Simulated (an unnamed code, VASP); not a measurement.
## Cross-check of TiClO between VASP and the unnamed code

One calculation is typed for both programs; each brings its own data sets. How far apart do they land? The two relaxations start from unlike cells of this crystal (the structure described is the unnamed code's start), so only their ends are compared.

Method: plane waves, with VASP 6.6.1 beside it; PBE, in the unnamed code.

### 1. The starting structure

Symmetry: Pmmn, No. 59, orthorhombic system. Conventional cell: a = 3.361 Å, b = 3.786 Å, c = 8.045 Å, α = 90.00°, β = 90.00°, γ = 90.00°. Nearest to Ti lie 4 O at 1.96 to 2.19 Å and 2 Cl at 2.40 Å. Cl has 2 Ti at 2.40 Å nearest. Nearest to O lie 4 Ti at 1.96 to 2.19 Å. Farther neighbours and most contacts between anions are not listed.

### 2. VASP: relaxation of cell and atoms, PBE

The relaxed volume is the usual yardstick between codes: in a stiff, nearly cubic crystal its relative difference is about their pressure difference at one cell divided by the bulk modulus.

Lines of VASP's logs that name or quote its potential files are left out.

Input file INCAR:

```
SYSTEM = TiClO
PREC = Accurate
ENCUT = 600
EDIFF = 1E-07
NELM = 120
ISMEAR = -1
SIGMA = 0.05
LREAL = .FALSE.
ALGO = Normal
GGA = PE
NBANDS = 31
LASPH = .TRUE.
LORBIT = 11
LWAVE = .FALSE.
LCHARG = .FALSE.
ISIF = 3
IBRION = 2
NSW = 80
EDIFFG = -0.005
GGA_COMPAT = .FALSE.
NELMIN = 4
KPAR = 2
```

Input file POSCAR:

```
TiClO
1.0
    3.2564226700      0.0000000000      0.0000000000
    0.0000000000      3.9988906699      0.0000000000
    0.0000000000      0.0000000000      8.3660514295
Ti Cl O
2 2 2
Direct
    0.0000000000      0.5000000000      0.9139268774
    0.5000000000      0.0000000000      0.0860731226
    0.5000000000      0.5000000000      0.7003161364
    0.0000000000      0.0000000000      0.2996838636
    0.0000000000      0.0000000000      0.9270991069
    0.5000000000      0.5000000000      0.0729008931
```

Input file KPOINTS:

```
Automatic mesh
0
Gamma
8 7 4
0 0 0
```

The projector-augmented-wave data sets are Ti_sv, Cl and O (PBE family, release 64).

On the command line:

```sh
$ mpirun -np 2 vasp_std
```

Numbers of over 12 decimals in the logs are rounded to 6 here.

Log:

```text
[banner, memory and clock lines left out]
running    2 mpi-ranks, on    1 nodes
 distrk:  each k-point on    1 cores,    2 groups
 distr:  one band on    1 cores,    1 groups

 POSCAR found type information on POSCAR TiClO
 POSCAR found :  3 types and       6 ions
 LDA part: xc-table for (Slater+PW92), standard interpolation
 POSCAR, INCAR and KPOINTS ok, starting setup
 FFT: planning ... GRIDC
 FFT: planning ... GRID_SOFT
 FFT: planning ... GRID
 WAVECAR not read
 entering main loop
       N       E                     dE             d eps       ncg     rms          rms(c)
DAV:   1     0.684143251336E+03    0.68414E+03   -0.27028E+04  3720   0.188E+03
DAV:   2     0.591070308496E+02   -0.62504E+03   -0.60274E+03  3984   0.528E+02
DAV:   3    -0.445234190156E+02   -0.10363E+03   -0.10186E+03  5933   0.190E+02
DAV:   4    -0.517563019237E+02   -0.72329E+01   -0.71538E+01  5580   0.479E+01
DAV:   5    -0.522757932544E+02   -0.51949E+00   -0.51939E+00  5349   0.102E+01    0.228E+01
DAV:   6    -0.434870373535E+02    0.87888E+01   -0.57736E+01  5211   0.627E+01    0.910E+00
DAV:   7    -0.432803569485E+02    0.20668E+00   -0.76184E+00  5198   0.201E+01    0.596E+00
DAV:   8    -0.432620059145E+02    0.18351E-01   -0.13094E+00  4796   0.969E+00    0.173E+00
DAV:   9    -0.432162408020E+02    0.45765E-01   -0.26073E-01  5185   0.484E+00    0.809E-01
DAV:  10    -0.432182045330E+02   -0.19637E-02   -0.18850E-02  5182   0.108E+00    0.214E-01
DAV:  11    -0.432183534480E+02   -0.14891E-03   -0.17936E-03  5428   0.301E-01    0.823E-02
DAV:  12    -0.432184482702E+02   -0.94822E-04   -0.64469E-04  5207   0.198E-01    0.408E-02
DAV:  13    -0.432184488963E+02   -0.62604E-06   -0.97000E-05  5326   0.833E-02    0.312E-02
DAV:  14    -0.432184578997E+02   -0.90034E-05   -0.28599E-05  5245   0.428E-02    0.194E-02
DAV:  15    -0.432184583818E+02   -0.48213E-06   -0.27307E-05  4825   0.489E-02    0.272E-03
DAV:  16    -0.432184590410E+02   -0.65920E-06   -0.20748E-06  5095   0.977E-03    0.348E-03
DAV:  17    -0.432184590894E+02   -0.48383E-07   -0.11137E-07  3029   0.327E-03
   1 F= -.43218459E+02 E0= -.43207721E+02  d E =-.432185E+02
 curvature:   0.00 expect dE= 0.000E+00 dE for cont linesearch  0.000E+00
 trial: gam= 0.00000 g(F)=  0.233E-05 g(S)=  0.107E-04 ort = 0.000E+00 (trialstep = 0.100E+01)
 search vector abs. value=  0.130E-04
 bond charge predicted
       N       E                     dE             d eps       ncg     rms          rms(c)
DAV:   1    -0.432184991015E+02   -0.40061E-04   -0.23680E-03  4528   0.475E-01    0.500E-02
DAV:   2    -0.432184740212E+02    0.25080E-04   -0.20649E-04  4859   0.127E-01    0.239E-02
DAV:   3    -0.432184631296E+02    0.10892E-04   -0.42054E-05  4991   0.401E-02    0.877E-03
DAV:   4    -0.432184630116E+02    0.11802E-06   -0.82018E-06  6067   0.199E-02    0.549E-03
DAV:   5    -0.432184636829E+02   -0.67134E-06   -0.74376E-07  4749   0.740E-03    0.300E-03
DAV:   6    -0.432184644834E+02   -0.80047E-06   -0.51284E-07  5348   0.397E-03    0.807E-04
DAV:   7    -0.432184644961E+02   -0.12735E-07   -0.38785E-08  2847   0.159E-03
   2 F= -.43218464E+02 E0= -.43207754E+02  d E =-.540673E-05
 trial-energy change:   -0.000005  1 .order   -0.000006   -0.000013    0.000002
 step:   0.8675(harm=  0.8675)  dis= 0.00017  next Energy=   -43.218465 (dE=-0.564E-05)
 reached required accuracy - stopping structural energy minimisation
```

From OUTCAR (step 2):

```text
ion  position               nearest neighbor table
   1  0.000  0.500  0.914-   5 2.00   5 2.00   6 2.10   6 2.10   3 2.42   3 2.42
   2  0.500  0.000  0.086-   6 2.00   6 2.00   5 2.10   5 2.10   4 2.42   4 2.42
   3  0.500  0.500  0.700-   1 2.42   1 2.42
   4  0.000  0.000  0.300-   2 2.42   2 2.42
   5  0.000  0.000  0.927-   1 2.00   1 2.00   2 2.10   2 2.10
   6  0.500  0.500  0.073-   2 2.00   2 2.00   1 2.10   1 2.10

  LATTYP: Found a simple orthorhombic cell.
 ALAT       =     3.2564226700
 B/A-ratio  =     1.2280011151
 C/A-ratio  =     2.5690926140

 Subroutine GETGRP returns: Found  8 space group operations
 (whereof  4 operations were pure point group operations)

The static configuration has the point symmetry C_2v.
 The point group associated with its full space group is D_2h.

 Found     60 irreducible k-points:

   k-points           NKPTS =     60   k-points in BZ     NKDIM =     60   number of bands    NBANDS=     31

   dimension x,y,z NGX =    28 NGY =   32 NGZ =   70
   dimension x,y,z NGXF=    56 NGYF=   64 NGZF=  140

   ENCUT  =  600.0 eV  44.10 Ry    6.64 a.u.   6.50  7.99 16.71*2*pi/ulx,y,z

   NELECT =      50.0000    total number of electrons

 k-points in reciprocal lattice and weights: Automatic mesh
   0.00000000  0.00000000  0.00000000       0.004
   0.12500000  0.00000000  0.00000000       0.009
   0.25000000  0.00000000  0.00000000       0.009
   0.37500000  0.00000000  0.00000000       0.009
   0.50000000  0.00000000  0.00000000       0.004
   0.00000000  0.14285714  0.00000000       0.009
   0.12500000  0.14285714  0.00000000       0.018
   0.25000000  0.14285714  0.00000000       0.018
   0.37500000  0.14285714  0.00000000       0.018
[...]
0.37500000  0.42857143  0.50000000       0.018
   0.50000000  0.42857143  0.50000000       0.009

 average (electrostatic) potential at core
       1 -78.1678       2 -78.1678       3 -92.1448       4 -92.1448       5 -72.9395
       6 -72.9395

 E-fermi :   4.1899

 k-point     1 :       0.0000    0.0000    0.0000
  band No.  band energies     occupation
    ...
     22       0.8086      2.00000
     23       0.8248      2.00000
     24       1.2699      2.00000
     25       3.5923      1.99999
     26       3.7591      1.99964
     27       4.7248      0.00005
     28       4.7277      0.00004
     29       5.1598      0.00000
     30       5.4703      0.00000
     31       6.0892      0.00000

 k-point     2 :       0.1250    0.0000    0.0000
  band No.  band energies     occupation
    ...
     22       0.6882      2.00000
     23       0.7130      2.00000
     24       0.7919      2.00000
     25       3.5866      1.99999
     26       4.0685      1.83798
     27       4.5174      0.00286
     28       4.9251      0.00000
     29       5.2062      0.00000
     30       5.5311      0.00000
     31       6.1507      0.00000

 k-point     3 :       0.2500    0.0000    0.0000
  band No.  band energies     occupation
    ...
     22       0.5683      2.00000
     23       0.5951      2.00000
     24       0.8159      2.00000
     25       3.5807      1.99999
     26       4.0743      1.81985
     27       4.5174      0.00286
     28       5.1946      0.00000
     29       5.2805      0.00000
     30       5.5970      0.00000
     31       6.1439      0.00000

  Total        0.0106791      0.0117982      0.0069335      0.0000000      0.0000000      0.0000000
  in kB        0.1570927      0.1735550      0.1019938      0.0000000      0.0000000      0.0000000
  external PRESSURE =       0.1442138 kB  Pullay stress =       0.0000000 kB

  energy-cutoff  :      600.00
  volume of cell :      108.92
      direct lattice vectors                 reciprocal lattice vectors
     3.256602520  0.000000000  0.000000000     0.307068484  0.000000000  0.000000000
     0.000000000  3.997746004  0.000000000     0.000000000  0.250140954  0.000000000
     0.000000000  0.000000000  8.365808312     0.000000000  0.000000000  0.119534176

 POSITION                                       TOTAL-FORCE (eV/Angst)
 -----------------------------------------------------------------------------------
      0.00000      1.99887      7.64561         0.000000      0.000000     -0.003504
      1.62830      0.00000      0.72020         0.000000      0.000000      0.003504
      1.62830      1.99887      5.85872         0.000000      0.000000     -0.001068
      0.00000      0.00000      2.50708         0.000000      0.000000      0.001068
      0.00000      0.00000      7.75613         0.000000      0.000000      0.000402
      1.62830      1.99887      0.60967         0.000000      0.000000     -0.000402
 -----------------------------------------------------------------------------------
    total drift:                                0.000000      0.000000      0.000000

  FREE ENERGIE OF THE ION-ELECTRON SYSTEM (eV)
  ---------------------------------------------------
  free  energy   TOTEN  =       -43.2184644961 eV

  energy  without entropy=      -43.1970439475  energy(sigma->0) =      -43.20775422

 reached required accuracy - stopping structural energy minimisation

 total charge
# of ion       s       p       d       tot
------------------------------------------
    1        2.172   6.189   1.864  10.226
    2        2.172   6.189   1.864  10.226
    3        1.604   3.537   0.000   5.140
    4        1.604   3.537   0.000   5.140
    5        1.563   3.478   0.000   5.041
    6        1.563   3.478   0.000   5.041
--------------------------------------------------
tot         10.677  26.408   3.729  40.814

[... 3 further parts left out ...]
```

CONTCAR:

```
TiClO
   1.00000000000000
     3.2566025204654663    0.0000000000000000    0.0000000000000000
     0.0000000000000000    3.9977460042828157    0.0000000000000000
     0.0000000000000000    0.0000000000000000    8.3658083122874256
  Ti              Cl              O
     2     2     2
Direct
     0.0000000000000000    0.5000000000000000    0.9139120351318940
     0.5000000000000000    0.0000000000000000    0.0860879648681060
     0.5000000000000000    0.5000000000000000    0.7003177843294006
     0.0000000000000000    0.0000000000000000    0.2996822156705993
     0.0000000000000000    0.0000000000000000    0.9271231767200474
     0.5000000000000000    0.5000000000000000    0.0728768232799526
```

This run has no spin polarisation, so a moment on Ti, if there is one, isn't seen.

### 3. The unnamed code: relaxation of cell and atoms, PBE

The unnamed code runs on its PAW soft_1 files.

Its own start cell and the same functional, mesh and smearing now go to the unnamed code, which takes its cutoff from its data sets.

Input file input.yaml:

```yaml
crystal:
  lattice:
    - [3.361, 0.0, 0.0]
    - [0.0, 3.786, 0.0]
    - [0.0, 0.0, 8.045]
  atoms:
    - { symbol: Ti, position: [0.0, 0.5, 0.88068] }
    - { symbol: Ti, position: [0.5, 0.0, 0.11932] }
    - { symbol: Cl, position: [0.5, 0.5, 0.66804] }
    - { symbol: Cl, position: [0.0, 0.0, 0.33196] }
    - { symbol: O, position: [0.0, 0.0, 0.9446] }
    - { symbol: O, position: [0.5, 0.5, 0.0554] }
kpoints:
  mp_grid: { grid: [8, 7, 4] }
scf:
  occupations: { method: fermi_dirac, width: 0.05 }
hamiltonian:
  xc: pbe
  pseudopotentials: { kind: paw, paw: { folder: soft_1 } }
relax:
  f_tol: 0.01
  max_steps: 60
  cell: { stress_tol: 0.02 }
output:
  forces: true
  stress: true
```

On the command line:

```sh
$ dft run input.yaml --threads 4 --pin off --max-ram 10240MiB --backend cpu --events-out ev --progress --plain --runs-dir out
```

Log:

```text
Engine: dft, x86_64-unknown-linux-gnu
Pseudopotentials: kind: paw
Pseudopotential: Ti, paw, valence charge 12, recommended cutoff 420 eV (normal), soft_1/Ti.paw
Pseudopotential: Cl, paw, valence charge 7, recommended cutoff 420 eV (normal), soft_1/Cl.paw
Pseudopotential: O, paw, valence charge 6, recommended cutoff 420 eV (normal), soft_1/O.paw
Functional definition: PBE
  parameter kappa = 0.804
  parameter beta = 0.066725
  exchange = pbe_x(kappa = kappa, mu = beta*pi^2/3)
  correlation = pbe_c(beta = beta)
Crystal: 6 atoms, lattice volume = 102.371 Å³
Basis set: ecut = 420 eV, 2021 PW (Γ), exchange–correlation on 48×54×108 points (8 copies of the dense FFT grid, shifted against one another)
Bands: 31, of which v1, the nominal top of the filled ones, is band 25 counted from 1 (24 counted from 0)
Symmetry: 8 space group operations
Space group: Pmmn (ITA 59), of the structure as read, at distance tolerance 4.7e-5 Å
k-points: 60 of 224
Non-local potential: Ti, projectors of the file, l = 0: 3, l = 1: 2, l = 2: 3, l = 3: 1
Non-local potential: Cl, projectors of the file, l = 0: 2, l = 1: 2, l = 2: 1
Non-local potential: O, projectors of the file, l = 0: 2, l = 1: 2, l = 2: 1
PAW form: soft (Blöchl's): semilocal exchange-correlation on the pseudo side does not see the compensation charge
PAW one-centre angular grid: Ti, 590 points (default); XC on 64 Gauss nodes
PAW one-centre angular grid: Cl, 110 points (default); XC on 64 Gauss nodes
PAW one-centre angular grid: O, 110 points (default); XC on 64 Gauss nodes
Initial density: superposition of atomic densities (chi_scale 0.1, normalization cell, long waves kept (reshape's long-wave potential 0.51 eV rms))
Initial wavefunctions: pseudopotential atomic-orbital guess
Functional: x = pbe(κ = 0.804, μ = 0.219515), c = pbe(β = 0.066725)
SCF iter   1: F=—  HF=-8309.318426 eV  |F-HF|=—  |Δ(HF+E_count)|=         —  Δρ=1.72e-1  dr2=1.07e2  ethr=3.10e-3  ⟨swp⟩=6.6  Hψ=7764  notcnv=0
preconditioner: auto → LDOS  [metal: Δε(μ)=0.003 eV  Ē_g=7.555 eV  σ=0.050 eV  W_gap=0.01  n_scr=22 (ndim 8)  ℏωp=21.4 eV  f_vac=0.050  D(μ)=10.72/eV (n_scr^D=146)  β→1.0]
SCF iter   2: F=—  HF=-8302.398255 eV  |F-HF|=—  |Δ(HF+E_count)|=    6.92e0  Δρ=6.33e-2  dr2=2.47e0  ethr=3.10e-3  ⟨swp⟩=5.2  Hψ=5031  notcnv=0
SCF iter   3: F=—  HF=-8301.960610 eV  |F-HF|=—  |Δ(HF+E_count)|=   4.38e-1  Δρ=2.47e-2  dr2=7.47e-1  ethr=3.10e-3  ⟨swp⟩=2.5  Hψ=4035  notcnv=0
SCF iter   4: F=—  HF=-8301.867624 eV  |F-HF|=—  |Δ(HF+E_count)|=   9.30e-2  Δρ=1.17e-2  dr2=2.50e-1  ethr=1.49e-3  ⟨swp⟩=2.6  Hψ=3275  notcnv=0
SCF iter   5: F=—  HF=-8301.837295 eV  |F-HF|=—  |Δ(HF+E_count)|=   3.03e-2  Δρ=5.79e-3  dr2=8.68e-2  ethr=4.99e-4  ⟨swp⟩=2.2  Hψ=2488  notcnv=0
SCF iter   6: F=—  HF=-8301.824687 eV  |F-HF|=—  |Δ(HF+E_count)|=   1.26e-2  Δρ=2.76e-3  dr2=2.24e-2  ethr=1.74e-4  ⟨swp⟩=2.1  Hψ=2452  notcnv=0
SCF iter   7: F=—  HF=-8301.820686 eV  |F-HF|=—  |Δ(HF+E_count)|=   4.00e-3  Δρ=8.50e-4  dr2=1.77e-3  ethr=4.47e-5  ⟨swp⟩=2.0  Hψ=2645  notcnv=0
SCF iter   8: F=—  HF=-8301.820305 eV  |F-HF|=—  |Δ(HF+E_count)|=   3.81e-4  Δρ=1.13e-4  dr2=1.27e-5  ethr=3.55e-6  ⟨swp⟩=2.2  Hψ=2824  notcnv=0
SCF iter   9: F=—  HF=-8301.820170 eV  |F-HF|=—  |Δ(HF+E_count)|=   1.35e-4  Δρ=4.23e-5  dr2=1.87e-6  ethr=2.55e-8  ⟨swp⟩=2.1  Hψ=3382  notcnv=0
SCF iter  10: F=-8301.820170 eV  HF=-8301.820170 eV  |F-HF|=1.02e-8  |Δ(HF+E_count)|=   3.86e-7  Δρ=8.72e-6  dr2=6.07e-8  ethr=2.00e-10  ⟨swp⟩=4.0  Hψ=8697  notcnv=0
SCF 1 converged in 10 iterations: F = -8301.820170 eV  dr2 = 6.07e-8
  greatest PAW one-centre occupation: 0.999 electrons in one spin orbital (limit 2), on the Ti atom at site 1 (counted from 0), in its partial waves of l = 0
relax step   1: F+E_penalty+E_count = -8301.82016969 eV  Δ(F+E_penalty+E_count) = +0.000e0 eV  max|allowed force component| = 4.031e-1 eV/Å  Δτ_max = 0.0000 Å  P = +0.053 GPa  Ω = 102.371 Å³  (10 SCF iters, dr2 threshold 1.00e-7 eV, accepted)
[...]
relax step  19: F+E_penalty+E_count = -8302.19303816 eV  Δ(F+E_penalty+E_count) = -1.393e-3 eV  max|allowed force component| = 8.265e-4 eV/Å  Δτ_max = 0.0000 Å  P = +0.010 GPa  Ω = 111.780 Å³  stress off target by 2.93e-2 GPa  SCF on the basis re-selected at this cell (its energy is not comparable with the rows above)  (6 SCF iters)
[...]
relax step  20: F+E_penalty+E_count = -8302.19262146 eV  Δ(F+E_penalty+E_count) = +4.167e-4 eV  max|allowed force component| = 1.236e-3 eV/Å  Δτ_max = 0.0101 Å  P = +0.006 GPa  Ω = 112.266 Å³  energy of the carried Pulay correction = -4.651e-4 eV  (7 SCF iters, dr2 threshold 2.15e-9 eV, accepted)
[...]
relax step  21: F+E_penalty+E_count = -8302.19249612 eV  Δ(F+E_penalty+E_count) = +1.253e-4 eV  max|allowed force component| = 7.597e-4 eV/Å  Δτ_max = 0.0026 Å  P = +0.001 GPa  Ω = 112.397 Å³  energy of the carried Pulay correction = -5.928e-4 eV  (7 SCF iters, accepted)
[...]
relax step  22: F+E_penalty+E_count = -8302.19313571 eV  Δ(F+E_penalty+E_count) = -6.396e-4 eV  max|allowed force component| = 6.898e-4 eV/Å  Δτ_max = 0.0000 Å  P = +0.002 GPa  Ω = 112.397 Å³  stress off target by 9.42e-3 GPa  SCF on the basis re-selected at this cell (its energy is not comparable with the rows above)  (6 SCF iters)
basis re-selected at this cell: Δ(F+E_penalty+E_count) = -6.396e-4 eV, ΔP = +0.002 GPa vs the last step (what re-selecting the basis moved, of the pressure what is left beyond the Pulay correction that the steps carried, after the strain that the cell walked since its last selection, with what the two solves' SCF thresholds leave and, on support functions, any second-order correction that the steps lacked; it is no m [...]
SCF converged after 6 iterations
Free energy (F): -8302.193136 eV
Harris-Foulkes:  -8302.193136 eV  (|F-HF|=1.82e-12)
Internal energy: -8302.171578 eV  (E = F + TS)
E sigma→0 (E₀):  -8302.182357 eV
Entropy (-TS):   -0.021558 eV (-3.593 meV/atom)
Fermi energy:    6.357682 eV
--- Per-component energies (eV) ---
  E_band       = -596.521219
  E_kinetic    = 1202.434643
  E_local      = -7241.618344  (includes V_loc(G=0)·N_el)
  E_nonlocal   = 286.577221
  E_hartree    = 3149.667888
  E_xc         = -591.373580
  E_vxc        = -707.949620  (∫ρ·V_xc dr)
  E_paw        = -3725.459198  (= ΣΔE_a)
  E_vpaw       = -435.302349  (= ΣTr[D̂ρ^β])
  E_aug_tail   = 0.001585  (compensation charges beyond the density's cutoff)
  E_ewald      = -1382.401794
  E_smearing   = -0.021558  (= −TS)
  E_closure    = -0.000000  (closes the sum)
  Σ components = -8302.193136   (vs F -8302.193136, Δ=0.00e0)
--- Forces (eV/Å), atoms counted from 1 ---
  atom   1  Ti    -0.00000000    -0.00000000     0.00068982
  atom   2  Ti     0.00000000     0.00000000    -0.00068982
  atom   3  Cl    -0.00000000    -0.00000000    -0.00027026
  atom   4  Cl     0.00000000     0.00000000     0.00027026
  atom   5  O      0.00000000     0.00000000     0.00021859
  atom   6  O     -0.00000000    -0.00000000    -0.00021859
  max |Σ_I F_I| component: 2.71e-20 eV/Å
--- Stress (GPa, compression-positive) ---
       -0.003289       0.000000       0.000000
        0.000000      -0.000019       0.000000
        0.000000       0.000000       0.009425
  P = ⅓ Tr σ = 0.0020 GPa (0.020 kbar)
--- Relaxed structure (18 steps of the walk, 18 accepted, 4 SCFs on fresh bases) ---
  F+E_penalty+E_count = -8302.19313571 eV   max|allowed force component| = 6.898e-4 eV/Å   (the final SCF, on the basis selected at the relaxed cell)
  cell:  # Å, volume = 112.3973 Å³
    - [3.257669, 0, 0]
    - [0, 3.994365, 0]
    - [0, 0, 8.637761]
  atoms:
    - { symbol: Ti, position: [0, 0.5, 0.916929] }
    - { symbol: Ti, position: [0.500000, 0, 0.083071] }
    - { symbol: Cl, position: [0.500000, 0.5, 0.709896] }
    - { symbol: Cl, position: [0, 0, 0.290104] }
    - { symbol: O, position: [0, 0, 0.929600] }
    - { symbol: O, position: [0.500000, 0.5, 0.070400] }
```

The job ended after 36 s (4 threads of AMD EPYC 9B14 (Zen 4), shared host; peak memory 0.59 GiB).

The column dr2 measures how far the density is from self-consistency, as an energy; F and HF (Harris–Foulkes) agree once it is small.

### 4. Comparison

Known differences besides the potentials themselves: the cutoff is 420 eV in the unnamed code and 600 eV in VASP; the unnamed code adds a Pulay correction to the stress that steers its cell, VASP none. Total energies have different zeros and are not compared.

Both answers:

| quantity | unnamed code | VASP | difference |
| --- | --- | --- | --- |
| volume (Å³) | 112.40 | 108.92 | +3.20 % |
| edge a after relaxation, in the typed setting (Å) | 3.258 | 3.257 | +0.03 % |
| edge b after relaxation, in the typed setting (Å) | 3.994 | 3.998 | -0.08 % |
| edge c after relaxation, in the typed setting (Å) | 8.638 | 8.366 | +3.25 % |

### 5. Results

```yaml
difference_in_edge_c_after_relaxation_in_the_typed_setting_relaxation_of_cell_and_atoms_pbe: 3.3 %
```

**Reading.** The difference in edge c after relaxation, in the typed setting is 3.3 % (relaxation of cell and atoms, PBE), beyond the 1.2 % picked in this series as the mark of a large difference, as far as the stopping tolerances let one tell. What causes the difference of the relaxation of cell and atoms, PBE pair stays open here. How closely two codes agree says nothing of how well the functional describes the real material.

[Lines on the potential files, build, host, timing and source positions are cut from VASP's logs without a mark.]

[Logs are printed without paths, hosts, clocks, repeated set-up lines and the standing remarks that a program may print on its own settings, such as how far it seeks lower states.]

[Hosts, paths, dates, database ids (printed as entryN), source tags and the programs' standing remarks are cut or masked in the printed files.]

[VASP runs that did not converge can be left out without a line of their own.]
